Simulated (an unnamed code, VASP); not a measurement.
# Sn in two plane-wave programs, part 2 of 2

Aim: how closely do two programs agree when they are given the same cell, functional and k mesh? The cell is taken from a series of runs on this material, whose earlier steps may have relaxed, scaled, displaced or heated it; both programs get it as it stands.

VASP 6.6.1 and the unnamed code.

So far: The starting structure; VASP: zone-centre phonons, LDA.

## (2) VASP: zone-centre phonons, LDA (continued)

Level of this step: LDA; plane waves and PAW (Sn_d) (VASP).

Numbers of over 12 decimals in the logs are rounded to 6 here.

From OUTCAR (step 2):

```text
ion  position               nearest neighbor table
   1  0.500  0.500  0.500-   2 2.82   2 2.82   2 2.82   2 2.82
   2  0.750  0.750  0.750-   1 2.82   1 2.82   1 2.82   1 2.82

  LATTYP: Found a body centered tetragonal cell.
 ALAT       =     4.6680125554
 C/A-ratio  =     1.3581146139

 Subroutine GETGRP returns: Found  4 space group operations
 (whereof  2 operations were pure point group operations)

The static configuration has the point symmetry C_1h.
 The point group associated with its full space group is C_2h.

   k-points           NKPTS =   1728   k-points in BZ     NKDIM =   1728   number of bands    NBANDS=     20

   dimension x,y,z NGX =    36 NGY =   36 NGZ =   36
   dimension x,y,z NGXF=    72 NGYF=   72 NGZF=   72

   ENCUT  =  500.0 eV  36.75 Ry    6.06 a.u.   8.34  8.34  8.51*2*pi/ulx,y,z

   NELECT =      28.0000    total number of electrons

 k-points in reciprocal lattice and weights: Points of the shifted mesh
   0.04166667  0.04166667  0.04166667       0.001
   0.04166667  0.04166667  0.12500000       0.001
   0.04166667  0.04166667  0.20833333       0.001
   0.04166667  0.04166667  0.29166667       0.001
   0.04166667  0.04166667  0.37500000       0.001
   0.04166667  0.04166667  0.45833333       0.001
   0.04166667  0.04166667  0.54166667       0.001
   0.04166667  0.04166667  0.62500000       0.001
   0.04166667  0.04166667  0.70833333       0.001
[...]
0.95833333  0.95833333  0.87500000       0.001
   0.95833333  0.95833333  0.95833333       0.001

 average (electrostatic) potential at core
       1-101.5052       2-101.5052

  Total       -0.5403825     -0.5403825      0.0004591     -0.0277588     -0.0148720     -0.0148721
  in kB      -12.5345684    -12.5345684      0.0106489     -0.6438863     -0.3449676     -0.3449691
  external PRESSURE =      -8.3528293 kB  Pullay stress =       0.0000000 kB

  energy-cutoff  :      500.00
  volume of cell :       69.07
      direct lattice vectors                 reciprocal lattice vectors
     0.000000000  3.300783333  3.169848035    -0.151479194  0.151479194  0.157736268
     3.300783333  0.000000000  3.169848035     0.151479194 -0.151479194  0.157736268
     3.300783333  3.300783333  0.000000000     0.151479194  0.151479194 -0.157736268

 POSITION                                       TOTAL-FORCE (eV/Angst)
 -----------------------------------------------------------------------------------
      3.30051      3.30051      3.16901         0.000371      0.000371      0.000418
      4.95145      4.95145      4.75561        -0.000371     -0.000371     -0.000418
 -----------------------------------------------------------------------------------
    total drift:                               -0.000000     -0.000000      0.000000

 Eigenvectors and eigenvalues of the dynamical matrix
 ----------------------------------------------------

   1 f  =    5.553556 THz    34.894019 2PiTHz  185.246678 cm-1    22.967650 meV
             X         Y         Z           dx          dy          dz
      3.300511  3.300511  3.169012    -0.085176   -0.085176    0.696771
      4.951448  4.951448  4.755608     0.085176    0.085176   -0.696771

   2 f  =    5.494453 THz    34.522663 2PiTHz  183.275209 cm-1    22.723220 meV
             X         Y         Z           dx          dy          dz
      3.300511  3.300511  3.169012    -0.492692   -0.492692   -0.120457
      4.951448  4.951448  4.755608     0.492692    0.492692    0.120457

   3 f  =    5.303814 THz    33.324849 2PiTHz  176.916207 cm-1    21.934804 meV
             X         Y         Z           dx          dy          dz
      3.300511  3.300511  3.169012    -0.500000    0.500000    0.000000
      4.951448  4.951448  4.755608     0.500000   -0.500000   -0.000000

   4 f  =    0.000000 THz     0.000001 2PiTHz    0.000004 cm-1     0.000000 meV
             X         Y         Z           dx          dy          dz
      3.300511  3.300511  3.169012     0.004382    0.038794   -0.706028
      4.951448  4.951448  4.755608     0.004382    0.038794   -0.706028

   5 f  =    0.000000 THz     0.000000 2PiTHz    0.000002 cm-1     0.000000 meV
             X         Y         Z           dx          dy          dz
      3.300511  3.300511  3.169012     0.572785    0.413795    0.026292
      4.951448  4.951448  4.755608     0.572785    0.413795    0.026292

   6 f  =    0.000000 THz     0.000000 2PiTHz    0.000002 cm-1     0.000000 meV
             X         Y         Z           dx          dy          dz
      3.300511  3.300511  3.169012    -0.414606    0.572074    0.028861
      4.951448  4.951448  4.755608    -0.414606    0.572074    0.028861

 ELASTIC MODULI CONTR FROM IONIC RELAXATION (kBar)
 Direction    XX          YY          ZZ          XY          YZ          ZX
 --------------------------------------------------------------------------------
 XX          -2.1816      1.8023      0.1705     -1.6666     -9.0842     20.8639
 YY           1.8023     -2.1816      0.1705      4.9720     18.0534    -12.9944
 ZZ           0.1705      0.1705     -0.1660      0.0796     -4.5498     -3.6265
 XY          -1.6666      4.9720      0.0796   -212.9832      2.1999      4.9086
 YZ          -9.0842     18.0534     -4.5498      2.1999   -219.6256     18.6370
 ZX          20.8639    -12.9944     -3.6265      4.9086     18.6370   -226.1443
 --------------------------------------------------------------------------------
```

## (3) the unnamed code: zone-centre phonons, LDA

The unnamed code runs on its PAW soft_1 files.

The same cell, functional (in two slightly different forms), mesh and smearing now go to the unnamed code, which takes its cutoff from its data sets.

File input.yaml:

```yaml
crystal:
  lattice:
    - [0.0, 3.3007833326, 3.1698480346]
    - [3.3007833326, 0.0, 3.1698480346]
    - [3.3007833326, 3.3007833326, 0.0]
  atoms:
    - { symbol: Sn, position: [0.4998681536, 0.4998681536, 0.5000492306] }
    - { symbol: Sn, position: [0.7501318464, 0.7501318464, 0.7499507694] }
kpoints:
  mp_grid: { grid: [12, 12, 12], shift: [0.5, 0.5, 0.5] }
hamiltonian:
  xc: lda
  pseudopotentials: { kind: paw, paw: { folder: soft_1 }, xc_functional: pbe }
scf:
  occupations: { method: gaussian, width: 0.015 }
output:
  eigenvalues: true
phonons:
  method: dfpt
```

The run is started by

```
dft run input.yaml --threads 4 --pin off --max-ram 10240MiB --backend cpu --events-out ev --progress --plain --runs-dir out
```

The program printed:

```text
Engine: dft, aarch64-unknown-linux-gnu
Pseudopotentials: kind: paw
Pseudopotential: Sn, paw, valence charge 14, recommended cutoff 420 eV (normal), soft_1/Sn.paw
Functional definition: SPW92
  exchange = slater_x
  correlation = pw_c
Crystal: 2 atoms, lattice volume = 69.072 Å³
Basis set: ecut = 420 eV, 1371 PW (Γ), exchange–correlation on 64×64×64 points (8 copies of the dense FFT grid, shifted against one another)
Bands: 18, of which v1, the nominal top of the filled ones, is band 14 counted from 1 (13 counted from 0)
Symmetry: 4 space group operations
k-points: 864 of 1728 (irreducible under 1 space group operation, time reversal used)
Non-local potential: Sn, projectors of the file, l = 0: 2, l = 1: 2, l = 2: 2, l = 3: 1
PAW form: soft (Blöchl's): semilocal exchange-correlation on the pseudo side does not see the compensation charge
PAW frozen core: Sn, regenerated for the run's functional, and the local potential with it (the file was generated under x = pbe(κ = 0.804, μ = 0.219515), c = pbe(β = 0.066725))
PAW one-centre angular grid: Sn, 590 points (default); XC on 64 Gauss nodes
Initial density: superposition of atomic densities (chi_scale 0.1, normalization cell)
Initial wavefunctions: pseudopotential atomic-orbital guess
Functional: x = slater, c = lda
SCF iter   1: F=—  HF=-11759.265644 eV  |F-HF|=—  |Δ(HF+E_count)|=         —  Δρ=2.21e-2  dr2=3.78e-1  ethr=3.10e-3  ⟨swp⟩=6.0  Hψ=84302  notcnv=0
preconditioner: auto → none  [insulator: Δε(μ)=0.036 eV  Ē_g=19.890 eV  σ=0.015 eV  W_gap=0.91  n_scr=14 (ndim 8)  ℏωp=23.6 eV  f_vac=0.007  D(μ)=0.07/eV (n_scr^D=0)  ε∞_Penn≈2.4]
SCF iter   2: F=—  HF=-11759.153280 eV  |F-HF|=—  |Δ(HF+E_count)|=   1.12e-1  Δρ=9.19e-3  dr2=6.12e-2  ethr=1.35e-3  ⟨swp⟩=2.0  Hψ=25905  notcnv=0
SCF iter   3: F=—  HF=-11759.138865 eV  |F-HF|=—  |Δ(HF+E_count)|=   1.44e-2  Δρ=9.85e-4  dr2=4.52e-4  ethr=2.19e-4  ⟨swp⟩=2.0  Hψ=22466  notcnv=0
SCF iter   4: F=—  HF=-11759.138991 eV  |F-HF|=—  |Δ(HF+E_count)|=   1.26e-4  Δρ=4.47e-4  dr2=5.25e-5  ethr=1.62e-6  ⟨swp⟩=2.0  Hψ=29866  notcnv=0
SCF iter   5: F=—  HF=-11759.138983 eV  |F-HF|=—  |Δ(HF+E_count)|=   7.37e-6  Δρ=1.15e-4  dr2=3.51e-6  ethr=1.88e-7  ⟨swp⟩=2.0  Hψ=24192  notcnv=0
SCF iter   6: F=—  HF=-11759.138984 eV  |F-HF|=—  |Δ(HF+E_count)|=   2.17e-7  Δρ=2.16e-5  dr2=1.87e-7  ethr=1.25e-8  ⟨swp⟩=2.0  Hψ=27649  notcnv=0
SCF iter   7: F=—  HF=-11759.138984 eV  |F-HF|=—  |Δ(HF+E_count)|=   5.52e-8  Δρ=6.53e-6  dr2=2.11e-8  ethr=6.69e-10  ⟨swp⟩=1.0  Hψ=15552  notcnv=0
SCF iter   8: F=—  HF=-11759.138984 eV  |F-HF|=—  |Δ(HF+E_count)|=   8.63e-9  Δρ=2.58e-7  dr2=4.30e-11  ethr=7.53e-11  ⟨swp⟩=2.1  Hψ=26361  notcnv=0
SCF iter   9: F=-11759.138984 eV  HF=-11759.138984 eV  |F-HF|=3.64e-12  |Δ(HF+E_count)|=  1.82e-12  Δρ=6.40e-8  dr2=3.73e-12  ethr=1.00e-12  ⟨swp⟩=7.5  Hψ=73621  notcnv=0
SCF 1 converged in 9 iterations: F = -11759.138984 eV  dr2 = 3.73e-12
  greatest PAW one-centre occupation: 0.992 electrons in one spin orbital (limit 2), on the Sn atom at site 1 (counted from 0), in its partial waves of l = 2
DFPT response loops at Γ: preconditioner auto → Kerker (q_TF=auto, 2.347 Å⁻¹) (partly filled bands, converged f_vac=0.085); β = 1.00, the filter's whole step (`scf.mixing.beta` (0.50) is not read by the response loops under this deck's `scf.mixing.preconditioner`; to damp them name `kerker` or `kerker_dos`, under which they read `scf.mixing.beta`, and type it under 1.00, their step now; both keys bind the ground state too); Broyden in place of MSR1
SCF converged after 9 iterations
Free energy (F): -11759.138984 eV
Harris-Foulkes:  -11759.138984 eV  (|F-HF|=3.64e-12)
Internal energy: -11759.138957 eV  (E = F + TS)
E sigma→0 (E₀):  -11759.138970 eV
Entropy (-TS):   -0.000026 eV (-0.013 meV/atom)
Fermi energy:    7.433128 eV
--- Per-component energies (eV) ---
  E_band       = -257.873898
  E_kinetic    = 338.770597
  E_local      = -2641.913826  (includes V_loc(G=0)·N_el)
  E_nonlocal   = 298.913688
  E_hartree    = 1280.195369
  E_xc         = -249.826939
  E_vxc        = -162.070731  (∫ρ·V_xc dr)
  E_paw        = -8451.274359  (= ΣΔE_a)
  E_vpaw       = -651.964933  (= ΣTr[D̂ρ^β])
  E_aug_tail   = 0.000547  (compensation charges beyond the density's cutoff)
  E_ewald      = -2334.853816
  E_core_change = 0.849782  (= ΣΔE_core)
  E_smearing   = -0.000026  (= −TS)
  E_closure    = -0.000000  (closes the sum)
  Σ components = -11759.138984   (vs F -11759.138984, Δ=0.00e0)
--- Band table (eV; the first three rows and the last of 864) ---
  k-point 0: bands = [... 10 lower, -3.1622, 6.2189, 7.3732, 7.4854, 7.7107, 9.5023, 9.6742, 9.6844]
  k-point 1: bands = [... 10 lower, -3.0755, 5.4070, 7.2087, 7.2961, 7.9788, 9.7671, 9.8641, 10.0221]
  k-point 2: bands = [... 10 lower, -2.8596, 4.2609, 6.8152, 7.0145, 7.9855, 10.0872, 10.3095, 10.8646]
  k-point 863: bands = [... 10 lower, -1.5736, 1.1052, 5.9970, 6.3797, 7.4880, 10.5237, 10.7836, 13.0532]
--- Phonons (Γ-DFPT): 2 representative perturbations + reference, on 864 of 1728 k-points (Σ response iterations 6) ---
  k mesh reduced under 1 symmetry operation, with k and −k counted as one. Each operation leaves every solved perturbation unchanged. A smaller set is not used because it would not reduce the number of displacements times k-points to solve
  ASR residual: 2.472e-5 → 0.000e0 eV/Å²; symmetrization residual: 2.581e-6 eV/Å²
  ASR residual per site (eV/Å²): 2.47e-5 2.47e-5
  Γ frequencies (cm⁻¹): 0.00 0.00 0.00 175.32 182.04 184.95
  non-analytic LO–TO correction: not included (Born effective charges unavailable; polar crystals: no LO–TO splitting at Γ)
```

It took 55 s on 4 threads of Arm Neoverse V2, shared host; peak memory 2.8 GiB.

In the SCF lines HF is the Harris–Foulkes energy and dr2 the Hartree energy of the density residual, in eV; the loop may stop once dr2 is under the threshold and the program's other checks hold. Hψ counts applications of the Hamiltonian.

## (4) Side by side

Known differences besides the potentials themselves: the cutoff is 420 eV in the unnamed code and 500 eV in VASP; VASP's log shows a relativistic correction to its local exchange, the unnamed code's none. Total energies have different zeros and are not compared.

Both answers:

| quantity | unnamed code | VASP | difference |
| --- | --- | --- | --- |
| optical mode 1 (cm⁻¹) | 175.3 | 176.9 | -0.90 % |
| optical mode 2 (cm⁻¹) | 182.0 | 183.3 | -0.67 % |
| optical mode 3 (cm⁻¹) | 184.9 | 185.2 | -0.16 % |

Modes are paired by rising frequency, not by their patterns, so a pair may set unlike modes beside each other; they are those without the splitting of longitudinal modes.

## (5) Results

* r.m.s. difference of the optical zone-centre modes, each program's sorted by frequency (zone-centre phonons, LDA): 1.2 cm⁻¹
* difference in optical mode 1 (zone-centre phonons, LDA): -0.9 %

What this shows: The r.m.s. difference of the optical zone-centre modes, each program's sorted by frequency is 1.2 cm⁻¹ (zone-centre phonons, LDA). Among the rows given in per cent, the largest difference of the zone-centre phonons, LDA pair is in optical mode 1, -0.9 %. How closely two codes agree says nothing of how well the functional describes the real material.

[Lines on the potential files, build, host, timing and source positions are cut from VASP's logs without a mark.]

[Logs are printed without paths, hosts, clocks, repeated set-up lines and the standing remarks that a program may print on its own settings, such as how far it seeks lower states.]

[Hosts, paths, dates, database ids (printed as entryN), source tags and the programs' standing remarks are cut or masked in the printed files.]

[VASP runs that did not converge can be left out without a line of their own.]
